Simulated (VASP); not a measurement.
# CaC2 (R-3m) in VASP: a series of runs, part 2 of 2

VASP 6.6.1. The steps go on from the part before.

## (3) Relaxation of cell and atoms, r2SCAN

This run uses another cell than the first one, of 16.92 Å³/atom.

POSCAR reads:

```
CaC2
1.0
    1.9313487801      1.1150647381      3.9284543190
   -1.9313487801      1.1150647381      3.9284543190
    0.0000000000     -2.2301294762      3.9284543190
Ca C
1 2
Direct
    0.0000000000      0.0000000000      0.0000000000
    0.5528354845      0.5528354845      0.5528354845
    0.4471645155      0.4471645155      0.4471645155
```

INCAR.step1 reads:

```
PREC = Accurate ; ENCUT = 600
ISMEAR = 0 ; SIGMA = 0.02
LREAL = F ; LASPH = T
NELM = 100 ; GGA = PE
ALGO = Normal ; EDIFF = 1E-4
LWAVE = T ; LCHARG = F
```

INCAR.step2 reads:

```
PREC = Accurate ; ENCUT = 600
EDIFF = 1E-7 ; ISMEAR = 0
SIGMA = 0.02 ; LREAL = F
LASPH = T ; NELM = 100
ALGO = Normal ; ISIF = 3
LWAVE = F ; LCHARG = F
METAGGA = R2SCAN ; LMIXTAU = T
IBRION = 2 ; NSW = 100
EDIFFG = -0.005 ; ISTART = 1
```

KPOINTS reads:

```
Automatic mesh
0
Gamma
  9 9 9
```

Potentials or basis: VASP PAW PBE potentials, release 64 (Ca_sv, C).

Launch:

```console
$ cat potpaw_PBE.64/Ca_sv/POTCAR potpaw_PBE.64/C/POTCAR > POTCAR
$ cp INCAR.step1 INCAR
$ mpirun -np 1 vasp_std > vasp.out
$ cp INCAR.step2 INCAR
$ mpirun -np 1 vasp_std > vasp.out
```

OUTCAR:

```text
PREC = Accurate
   ENCUT = 600
   EDIFF = 1E-7
   ISMEAR = 0
   LREAL = F
   LASPH = T
   NELM = 100
   ISIF = 3
   METAGGA = R2SCAN
   IBRION = 2
   NSW = 100
   EDIFFG = -0.005
   ISTART = 1

 ion  position               nearest neighbor table
   1  0.000  0.000  0.000-   2 2.60   2 2.60   3 2.60   3 2.60   2 2.60   3 2.60
   2  0.553  0.553  0.553-   3 1.25   1 2.60   1 2.60   1 2.60
   3  0.447  0.447  0.447-   2 1.25   1 2.60   1 2.60   1 2.60

  LATTYP: Found a trigonal (rhomboedric) cell.
 ALAT       =     4.5173256266
 COS(alpha) =     0.6344147879

  Lattice vectors:

 A1 = (   1.9313487801,   1.1150647381,   3.9284543190)
 A2 = (  -1.9313487801,   1.1150647381,   3.9284543190)
 A3 = (   0.0000000000,  -2.2301294762,   3.9284543190)

Analysis of symmetry for initial positions (statically):
=====================================================================
 Subroutine PRICEL returns:
 Original cell was already a primitive cell.

 Routine SETGRP: Setting up the symmetry group for a
 trigonal (rhombohedral) supercell.

 Subroutine GETGRP returns: Found 12 space group operations
 (whereof 12 operations were pure point group operations)
 out of a pool of 12 trial point group operations.

The static configuration has the point symmetry D_3d.

Analysis of symmetry for dynamics (positions and initial velocities):
=====================================================================
 Subroutine PRICEL returns:
 Original cell was already a primitive cell.

 Routine SETGRP: Setting up the symmetry group for a
 trigonal (rhombohedral) supercell.

 Subroutine GETGRP returns: Found 12 space group operations
 (whereof 12 operations were pure point group operations)
 out of a pool of 12 trial point group operations.

The dynamic configuration has the point symmetry D_3d.

 Subroutine INISYM returns: Found 12 space group operations
 (whereof 12 operations are pure point group operations),
 and found     1 'primitive' translations

----------------------------------------------------------------------------------------

                                     Primitive cell

  volume of cell :      50.7614

  direct lattice vectors                    reciprocal lattice vectors
     1.931348780  1.115064738  3.928454319     0.258886435  0.149468153  0.084851014
    -1.931348780  1.115064738  3.928454319    -0.258886435  0.149468153  0.084851014
     0.000000000 -2.230129476  3.928454319     0.000000000 -0.298936306  0.084851014

  length of vectors
     4.517325627  4.517325627  4.517325627     0.310745248  0.310745248  0.310745248

  position of ions in fractional coordinates (direct lattice)
     0.000000000  0.000000000  0.000000000
     0.552835485  0.552835485  0.552835485
     0.447164515  0.447164515  0.447164515

  ion indices of the primitive-cell ions
   primitive index   ion index
                 1           1
                 2           2
                 3           3

----------------------------------------------------------------------------------------

 KPOINTS: Automatic mesh

Automatic generation of k-mesh.
 Grid dimensions read from file:
 generate k-points for:    9    9    9
[... 56 lines left out ...]
   ISTART =      1    job   : 0-new  1-cont  2-samecut
   ICHARG =      0    charge: 1-file 2-atom 10-const
   ISPIN  =      1    spin polarized calculation?
   LNONCOLLINEAR =      F non collinear calculations
   LSORBIT =      F    spin-orbit coupling
   LASPH  =      T    aspherical Exc in radial PAW
   ENCUT  =  600.0 eV  44.10 Ry    6.64 a.u.   9.02  9.02  9.02*2*pi/ulx,y,z
   NELM   =    100;   NELMIN=  2; NELMDL=  0     # of ELM steps
   EDIFF  = 0.1E-06   stopping-criterion for ELM
   LREAL  =      F    real-space projection
   EDIFFG = -.5E-02   stopping-criterion for IOM
   NSW    =    100    number of steps for IOM
   IBRION =      2    ionic relax: 0-MD 1-quasi-New 2-CG
   NFREE  =      1    steps in history (QN), initial steepest desc. (CG)
   ISIF   =      3    stress and relaxation
   ISYM   =      2    0-nonsym 1-usesym 2-fastsym
   POTIM  = 0.5000    time-step for ionic-motion
   TEBEG  =    0.0;   TEEND  =   0.0 temperature during run
   PSTRESS=    0.0 pullay stress
   NELECT =      18.0000    total number of electrons
   NUPDOWN=      -1.0000    fix difference up-down
   EMIN   =  10.00;   EMAX   =-10.00  energy-range for DOS
   EFERMI =   0.00;   METHOD = LEGACY
   ISMEAR =     0;   SIGMA  =   0.02  broadening in eV -4-tet -1-fermi 0-gaus
   EFERMI_NEDOS =   21; number of points for ismear=-14 and -15
   IALGO  =     38    algorithm
   IMIX   =      4    mixing-type and parameters
     AMIX     =   0.40;   BMIX     =  1.00
     AMIX_MAG =   1.60;   BMIX_MAG =  1.00
  volume/ion in A,a.u.               =      16.92       114.18
  Fermi-wavevector in a.u.,A,eV,Ry     =   1.158745  2.189710 18.268396  1.342689
  Thomas-Fermi vector in A             =   2.295344
   LORBIT       =      0    0 simple, 1 ext, 2 COOP (PROOUT), +10 PAW based schemes
   METAGGA = R2SCAN    functional components
   LHFCALC =     F    Hartree Fock is set to
   AEXX    =    0.0000 exact exchange contribution
   IVDW    =     0    specifies the selected vdW correction
   LEPSILON=     F    determine dielectric tensor
   LRPA    =     F    only Hartree local field effects (RPA)
 conjugate gradient relaxation of ions
 non-spin polarized calculation
 Gauss-broadening in eV      SIGMA  =   0.02
  energy-cutoff  :      600.00
  volume of cell :       50.76
 maximum number of plane-waves:      1735
   NGX = 19   NGY = 19   NGZ = 19

--------------------------------------- Ionic step        1  -------------------------------------------

 number of electron      18.0000001 magnetization

 Free energy of the ion-electron system (eV)
  ---------------------------------------------------
  ext. energy  EPLUGINS =         0.00000000
  ---------------------------------------------------
  free energy    TOTEN  =       -27.18520751 eV

  energy without entropy =      -27.18520751  energy(sigma->0) =      -27.18520751

------------------------ aborting loop because EDIFF is reached ----------------------------------------

  FORCE on cell =-STRESS in cart. coord.  units (eV):
  Direction    XX          YY          ZZ          XY          YZ          ZX
  --------------------------------------------------------------------------------------
  -------------------------------------------------------------------------------------
  Total        0.0544016      0.0544016      0.2610171      0.0000000      0.0000000      0.0000000
  in kB        1.7170728      1.7170728      8.2384546      0.0000000      0.0000000      0.0000000
  external PRESSURE =       3.8908667 kB  Pullay stress =       0.0000000 kB
[... 172 lines left out ...]
--------------------------------------- Ionic step        6  -------------------------------------------

 number of electron      18.0000001 magnetization

 Free energy of the ion-electron system (eV)
  ---------------------------------------------------
  ext. energy  EPLUGINS =         0.00000000
  ---------------------------------------------------
  free energy    TOTEN  =       -27.18548492 eV

  energy without entropy =      -27.18548492  energy(sigma->0) =      -27.18548492

 E-fermi :   0.9767     XC(G=0):  -9.5831

 val. band max:        0.7710568047   @ k =   0.4444   0.4444   0.4444
 cond. band min:       4.0035034806   @ k =   0.4444   0.4444  -0.0000
 fundamental gap:      3.2324466759
 Fermi energy:         0.9767002471

 k-point     1 :       0.0000    0.0000    0.0000
  band No.  band energies     occupation
      1     -39.7556      2.00000
      2     -19.9457      2.00000
      3     -19.8059      2.00000
      4     -19.8059      2.00000
      5     -12.5066      2.00000
      6      -2.2768      2.00000
      7      -1.9536      2.00000
      8       0.0846      2.00000
      9       0.0846      2.00000
     10       4.4086      0.00000
     11       4.4086      0.00000
     12       5.7149      0.00000
     13       7.0361      0.00000
[... 354 lines left out ...]
  band No.  band energies     occupation
      1     -39.7423      2.00000
      2     -19.9607      2.00000
      3     -19.9437      2.00000
      4     -19.8442      2.00000
      5     -12.2200      2.00000
      6      -3.1485      2.00000
      7      -1.2760      2.00000
      8      -0.4921      2.00000
      9      -0.4260      2.00000
     10       4.0035      0.00000
     11       5.3729      0.00000
     12       6.3686      0.00000
     13       8.4412      0.00000

 [... further k-points ...]

------------------------ aborting loop because EDIFF is reached ----------------------------------------

  FORCE on cell =-STRESS in cart. coord.  units (eV):
  Direction    XX          YY          ZZ          XY          YZ          ZX
  --------------------------------------------------------------------------------------
  -------------------------------------------------------------------------------------
  Total        0.0004912      0.0004912     -0.0075136     -0.0000000     -0.0000000      0.0000000
  in kB        0.0154500      0.0154500     -0.2363480     -0.0000000     -0.0000000      0.0000000
  external PRESSURE =      -0.0684827 kB  Pullay stress =       0.0000000 kB
[... 18 lines left out ...]
  FREE ENERGIE OF THE ION-ELECTRON SYSTEM (eV)
  ---------------------------------------------------
  free  energy   TOTEN  =       -27.1854849191 eV

  energy  without entropy=      -27.1854849191  energy(sigma->0) =      -27.18548492

 reached required accuracy - stopping structural energy minimisation
```

Run time: 16 min. Hardware: 1 thread of Intel Xeon Platinum 8488C (Sapphire Rapids), shared host; peak memory 0.27 GiB.

What came out:

| Property | Result |
| --- | --- |
| Free energy | -27.1855 eV |
| Relaxed volume | 16.98 Å³/atom |
| Relaxed cell | a = 4.522 Å, b = 4.522 Å, c = 4.522 Å, α = 50.63°, β = 50.63°, γ = 50.63° |
| Space group after relaxing (to 0.1 Å) | R-3m (No. 166) |
| Energy gained by relaxing | 0.1 meV/atom |
| Ionic steps | 6 |
| Pressure after relaxing | 0.0 GPa |
| Band gap on the k mesh | 3.23 eV (least direct gap 4.32 eV) |

Forces on the atoms (eV/Å):
```
Ca   0.000  0.000  0.000
C    0.000  0.000  0.003
C    0.000  0.000 -0.003
```

The path:
```
step  energy change (eV)  largest force (eV/Å)  pressure (GPa)  volume (Å³)
   1              0.0000                0.1735            0.39        50.76
   2              0.0154                1.5521           -1.90        51.06
   3             -0.0002                0.0163            0.14        50.79
   4             -0.0002                0.0124            0.14        50.79
   5             -0.0003                0.0021            0.04        50.89
   6             -0.0003                0.0026           -0.01        50.93
```

Final structure:
```xyz
3
Lattice="1.9337 1.1164 3.9324 -1.9337 1.1164 3.9324 0.0000 -2.2328 3.9324" Properties=species:S:1:pos:R:3 pbc="T T T"
Ca    0.0000    0.0000    0.0000
C     0.0000    0.0000    6.5225
C     0.0000    0.0000    5.2748
```

Levels at points of the mesh, in eV from the valence-band top:
| k point | band 5 | band 6 | band 7 | band 8 | band 9 | band 10 | band 11 | band 12 | band 13 |
| --- | --- | --- | --- | --- | --- | --- | --- | --- | --- |
| (0.00, 0.00, 0.00) | -13.28 | -3.05 | -2.72 | -0.69 | -0.69 | 3.64 | 3.64 | 4.94 | 6.27 |

Caveat: the PAW data sets were made with another functional, which shifts forces and pressure a little; an odd mesh through Γ misses points on the zone boundary, where band edges can lie.
